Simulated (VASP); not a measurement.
# InP (P1) in VASP: further runs

Runs on InP. Level: PBE. Tasks: single point.

All numbers are computed with VASP 6.6.1; they aren't measurements. Logs are shortened: lines on timing, memory, paths and dates and some standing lists are left out, and cuts for length are marked.

## (1) The cell of the first run

The typed cell holds 16 atoms: a = 8.594 Å, b = 8.594 Å, c = 8.594 Å, α = 60.00°, β = 60.00°, γ = 60.00°.

## (2) Single point, PBE

The input, INCAR:

```
PREC     = Accurate       # precision mode
ENCUT    = 400            # plane-wave cutoff, eV
EDIFF    = 1E-6           # SCF threshold, eV
ISMEAR   = -1             # smearing method
SIGMA    = 0.1034         # smearing width, eV
LREAL    = Auto         
LASPH    = True           # aspherical terms in the spheres
NELM     = 120            # most SCF steps
ALGO     = Normal         # electronic algorithm
ISIF     = 2              # what is computed and relaxed
LWAVE    = False          # write WAVECAR
LCHARG   = True           # write CHGCAR
GGA      = PE             # functional
LELF     = True           # ELF
LVHAR    = True         
NBANDS   = 86             # bands
GGA_COMPAT= False        
ISYM     = -1
```

The input, KPOINTS:

```
explicit points
4
Reciprocal
  0.25000000   0.25000000   0.25000000 2
  0.25000000   0.25000000   0.75000000 2
  0.25000000   0.75000000   0.25000000 2
  0.25000000   0.75000000   0.75000000 2
```

The input, POSCAR:

```
InP
1.0
   -6.0769621784     -6.0769621784      0.0000000000
    0.0000000000     -6.0769621784      6.0769621784
   -6.0769621784      0.0000000000      6.0769621784
In P
8 8
Direct
    0.4842658081     -0.0375957581      0.0549899753
   -0.0381170712     -0.0221149969      0.0514158211
    0.3835984875      0.5313565241      0.0294225132
   -0.0761492315      0.4974906724      0.0200193775
    0.4836089832      0.0090244926      0.5209595530
   -0.0247144043     -0.0381994314      0.5521629725
    0.4634818216      0.4709500267      0.5313506001
   -0.0387766935      0.4451527623      0.5712259511
    0.3309553262      0.3538738496      0.3881542999
    0.8310883550      0.3640382209      0.4159526464
    0.3215098996      0.8703622542      0.4122583663
    0.8295575737      0.8255167389      0.4427302526
    0.2819405403      0.3589706396      0.9037048181
    0.7803481182      0.3542900115      0.9344662404
    0.3361579256      0.8734266965      0.9052095173
    0.8245789348      0.8513707751      0.9445986056
```

Potentials or basis: VASP PAW PBE potentials, release 64 (In_d, P).

The run is started by

```bash
$ cat potpaw_PBE.64/In_d/POTCAR potpaw_PBE.64/P/POTCAR > POTCAR
$ mpirun -np 1 vasp_std > vasp.out
```

OUTCAR:

```text
PREC = Accurate
   ENCUT = 400
   EDIFF = 1E-6
   ISMEAR = -1
   LREAL = Auto
   LASPH = True
   NELM = 120
   ISIF = 2
   GGA = PE
   ISYM = -1

 ion  position               nearest neighbor table
   1  0.484  0.962  0.055-  16 2.39  11 2.53  15 2.73  13 2.87   4 3.91
   2  0.962  0.978  0.051-  16 2.60  15 2.63  14 2.68  12 2.75   3 3.75
   3  0.384  0.531  0.029-  15 2.46   9 2.57  14 2.81  13 2.82   2 3.75
   4  0.924  0.497  0.020-  13 2.52  16 2.53  14 2.63  10 2.80   1 3.91   8 3.94
   5  0.484  0.009  0.521-   9 2.46  12 2.48  15 2.70  11 2.88   7 3.93
   6  0.975  0.962  0.552-  11 2.44  12 2.75  16 2.76  10 2.82
   7  0.463  0.471  0.531-  10 2.59  13 2.65   9 2.76  11 2.80   5 3.93
   8  0.961  0.445  0.571-  14 2.59  10 2.59   9 2.63  12 2.67   4 3.94
   9  0.331  0.354  0.388-   5 2.46   3 2.57   8 2.63   7 2.76
  10  0.831  0.364  0.416-   7 2.59   8 2.59   4 2.80   6 2.82
  11  0.322  0.870  0.412-   6 2.44   1 2.53   7 2.80   5 2.88
  12  0.830  0.826  0.443-   5 2.48   8 2.67   6 2.75   2 2.75
  13  0.282  0.359  0.904-   4 2.52   7 2.65   3 2.82   1 2.87
  14  0.780  0.354  0.934-   8 2.59   4 2.63   2 2.68   3 2.81
  15  0.336  0.873  0.905-   3 2.46   2 2.63   5 2.70   1 2.73
  16  0.825  0.851  0.945-   1 2.39   4 2.53   2 2.60   6 2.76

IMPORTANT INFORMATION: All symmetrisations will be switched off!
NOSYMM: (Re-)initialisation of all symmetry stuff for point group C_1.

----------------------------------------------------------------------------------------

                                     Primitive cell

  volume of cell :     448.8380

  direct lattice vectors                    reciprocal lattice vectors
    -6.076962178 -6.076962178  0.000000000    -0.082277952 -0.082277952 -0.082277952
     0.000000000 -6.076962178  6.076962178     0.082277952 -0.082277952  0.082277952
    -6.076962178  0.000000000  6.076962178    -0.082277952  0.082277952  0.082277952

  length of vectors
     8.594122331  8.594122331  8.594122331     0.142509593  0.142509593  0.142509593

  position of ions in fractional coordinates (direct lattice)
     0.484265808  0.962404242  0.054989975
     0.961882929  0.977885003  0.051415821
     0.383598488  0.531356524  0.029422513
     0.923850769  0.497490672  0.020019377
     0.483608983  0.009024493  0.520959553
     0.975285596  0.961800569  0.552162972
[... 8 lines left out ...]
     0.336157926  0.873426696  0.905209517
     0.824578935  0.851370775  0.944598606

  ion indices of the primitive-cell ions
   primitive index   ion index
                 1           1
                 2           2
                 3           3
                 4           4
                 5           5
                 6           6
[... 8 lines left out ...]
                15          15
                16          16

----------------------------------------------------------------------------------------

 KPOINTS: explicit points

Read explicit list of k-points.

 Found      4 k-points:

 Following reciprocal coordinates:
            Coordinates               Weight
  0.250000  0.250000  0.250000      0.250000
  0.250000  0.250000  0.750000      0.250000
  0.250000  0.750000  0.250000      0.250000
  0.250000  0.750000  0.750000      0.250000
   k-points           NKPTS =      4   k-points in BZ     NKDIM =      4   number of bands    NBANDS=     86
   number of dos      NEDOS =    301   number of ions     NIONS =     16
   total plane-waves  NPLWV = 175616
   dimension x,y,z NGX =    56 NGY =   56 NGZ =   56
   dimension x,y,z NGXF=   112 NGYF=  112 NGZF=  112
   ions per type =               8   8
   NGX,Y,Z   is equivalent  to a cutoff of  10.83, 10.83, 10.83 a.u.
   NGXF,Y,Z  is equivalent  to a cutoff of  21.67, 21.67, 21.67 a.u.
 SYSTEM =  unknown system
   PREC   = accura    normal or accurate (medium, high low for compatibility)
   ISTART =      0    job   : 0-new  1-cont  2-samecut
   ICHARG =      2    charge: 1-file 2-atom 10-const
   ISPIN  =      1    spin polarized calculation?
   LNONCOLLINEAR =      F non collinear calculations
   LSORBIT =      F    spin-orbit coupling
   LASPH  =      T    aspherical Exc in radial PAW
   ENCUT  =  400.0 eV  29.40 Ry    5.42 a.u.  14.01 14.01 14.01*2*pi/ulx,y,z
   NELM   =    120;   NELMIN=  2; NELMDL= -5     # of ELM steps
   EDIFF  = 0.1E-05   stopping-criterion for ELM
   LREAL  =      T    real-space projection
   EDIFFG = 0.1E-04   stopping-criterion for IOM
   NSW    =      0    number of steps for IOM
   IBRION =     -1    ionic relax: 0-MD 1-quasi-New 2-CG
   NFREE  =      0    steps in history (QN), initial steepest desc. (CG)
   ISIF   =      2    stress and relaxation
   ISYM   =     -1    0-nonsym 1-usesym 2-fastsym
   POTIM  = 0.5000    time-step for ionic-motion
   TEBEG  =    0.0;   TEEND  =   0.0 temperature during run
   PSTRESS=    0.0 pullay stress
   NELECT =     144.0000    total number of electrons
   NUPDOWN=      -1.0000    fix difference up-down
   EMIN   =  10.00;   EMAX   =-10.00  energy-range for DOS
   EFERMI =   0.00;   METHOD = LEGACY
   ISMEAR =    -1;   SIGMA  =   0.10  broadening in eV -4-tet -1-fermi 0-gaus
   EFERMI_NEDOS =   21; number of points for ismear=-14 and -15
   IALGO  =     38    algorithm
   IMIX   =      4    mixing-type and parameters
     AMIX     =   0.40;   BMIX     =  1.00
     AMIX_MAG =   1.60;   BMIX_MAG =  1.00
  volume/ion in A,a.u.               =      28.05       189.31
  Fermi-wavevector in a.u.,A,eV,Ry     =   1.120725  2.117863 17.089257  1.256025
  Thomas-Fermi vector in A             =   2.257374
   LORBIT       =      0    0 simple, 1 ext, 2 COOP (PROOUT), +10 PAW based schemes
   GGA     = PE    functional components
   LHFCALC =     F    Hartree Fock is set to
   AEXX    =    0.0000 exact exchange contribution
   IVDW    =     0    specifies the selected vdW correction
   LEPSILON=     F    determine dielectric tensor
   LRPA    =     F    only Hartree local field effects (RPA)
 non-spin polarized calculation
  energy-cutoff  :      400.00
  volume of cell :      448.84
 maximum number of plane-waves:      8150
 NGX is ok and might be reduce to    56
   NGX = 29   NGY = 29   NGZ = 29

 number of electron     144.0000008 magnetization

 Free energy of the ion-electron system (eV)
  ---------------------------------------------------
  ext. energy  EPLUGINS =         0.00000000
  ---------------------------------------------------
  free energy    TOTEN  =       -65.03604373 eV

  energy without entropy =      -65.02873755  energy(sigma->0) =      -65.03239064

 E-fermi :   4.5963     XC(G=0):  -8.8354

 val. band max:        4.1287327711   @ k =   0.2500   0.2500   0.2500
 cond. band min:       5.0642792188   @ k =   0.2500   0.2500   0.2500
 fundamental gap:      0.9355464477
 Fermi energy:         4.5962962523

 k-point     1 :       0.2500    0.2500    0.2500
  band No.  band energies     occupation
      1     -10.2998      2.00000
      2     -10.2364      2.00000
      3     -10.2117      2.00000
      4     -10.1826      2.00000
      5     -10.1566      2.00000
      6     -10.1292      2.00000
[... 76 lines left out ...]
     83       7.1637      0.00000
     84       7.8760      0.00000

 k-point     2 :       0.2500    0.2500    0.7500
  band No.  band energies     occupation
      1     -10.2974      2.00000
      2     -10.2308      2.00000
      3     -10.2078      2.00000
      4     -10.1750      2.00000
      5     -10.1571      2.00000
      6     -10.1319      2.00000
[... 76 lines left out ...]
     83       7.7104      0.00000
     84       8.1257      0.00000

 k-point     3 :       0.2500    0.7500    0.2500
  band No.  band energies     occupation
      1     -10.2976      2.00000
      2     -10.2314      2.00000
      3     -10.2117      2.00000
      4     -10.1751      2.00000
      5     -10.1578      2.00000
      6     -10.1112      2.00000
[... 76 lines left out ...]
     83       7.7907      0.00000
     84       7.9057      0.00000

 k-point     4 :       0.2500    0.7500    0.7500
  band No.  band energies     occupation
      1     -10.2961      2.00000
      2     -10.2345      2.00000
      3     -10.2088      2.00000
      4     -10.1754      2.00000
      5     -10.1541      2.00000
      6     -10.1093      2.00000
[... 76 lines left out ...]
     83       7.8462      0.00000
     84       8.1172      0.00000
 [bands above 84 left out]

------------------------ aborting loop because EDIFF is reached ----------------------------------------

  FORCE on cell =-STRESS in cart. coord.  units (eV):
  Direction    XX          YY          ZZ          XY          YZ          ZX
  --------------------------------------------------------------------------------------
  -------------------------------------------------------------------------------------
  Total       -7.3022403     -6.8499320     -6.1806558     -0.1308560      2.9662568      4.9186463
  in kB      -26.0661632    -24.4515981    -22.0625418     -0.4671051     10.5883851     17.5576577
  external PRESSURE =     -24.1934344 kB  Pullay stress =       0.0000000 kB

 VOLUME and BASIS-vectors are now :
 -----------------------------------------------------------------------------
  energy-cutoff  :      400.00
  volume of cell :      448.84
      direct lattice vectors                 reciprocal lattice vectors
    -6.076962178 -6.076962178  0.000000000    -0.082277952 -0.082277952 -0.082277952
     0.000000000 -6.076962178  6.076962178     0.082277952 -0.082277952  0.082277952
    -6.076962178  0.000000000  6.076962178    -0.082277952  0.082277952  0.082277952

 POSITION                                       TOTAL-FORCE (eV/Angst)
 -----------------------------------------------------------------------------------
     -3.27704     -8.79136      6.18267         1.972597      0.916951      1.088580
     -6.15778    -11.78790      6.25502        -0.197709      0.071537      0.646808
     -2.50991     -5.56015      3.40783        -0.334298      0.665008     -1.698912
     -5.73586     -8.63744      3.14489        -0.587992      1.000910      0.091059
     -6.10473     -2.99372      3.22069         0.111260      1.590306     -0.542220
     -9.28225    -11.77160      9.20030         1.398806      0.631081      0.884248
[... 8 lines left out ...]
     -7.54374     -7.35060     10.80871         0.429929     -0.587572      0.678417
    -10.75122    -10.18468     10.91404        -0.091091     -1.429780     -1.107629
 -----------------------------------------------------------------------------------
    total drift:                                0.004954     -0.002812     -0.004286

  FREE ENERGIE OF THE ION-ELECTRON SYSTEM (eV)
  ---------------------------------------------------
  free  energy   TOTEN  =       -65.0360437257 eV

  energy  without entropy=      -65.0287375486  energy(sigma->0) =      -65.03239064
```

Wall time 2.4 min (1 thread of Intel Xeon 6975P-C (Granite Rapids), shared host); peak memory 0.42 GiB.

What came out:

```yaml
Free_energy: -65.0360 eV
Pressure: -2.4 GPa
Largest_force: 2.432 eV/Å
Band_gap_on_the_k_mesh: 0.94 eV
```

Forces on the atoms (eV/Å):
```
In   1.973  0.917  1.089
In  -0.198  0.072  0.647
In  -0.334  0.665 -1.699
In  -0.588  1.001  0.091
In   0.111  1.590 -0.542
In   1.399  0.631  0.884
In   0.416 -0.027  0.490
In   0.428  0.015  0.071
P    0.017 -0.433  1.376
P    0.029  0.520 -0.810
P   -1.673 -0.457 -0.551
P   -0.407 -1.294 -0.288
P   -1.236 -1.002 -0.298
P   -0.276 -0.181 -0.030
P    0.430 -0.588  0.678
P   -0.091 -1.430 -1.108
```

Caveat: the atoms stand as in a frame of molecular dynamics; spin-orbit coupling is left out, which moves the levels of the heavy elements; a shifted mesh leaves out Γ, where band edges can lie; forces of over 1 eV/Å act on the atoms, so gaps and moduli don't describe the material at rest. A k mesh can miss the band edges.

(Continued in part 2 of 2.)
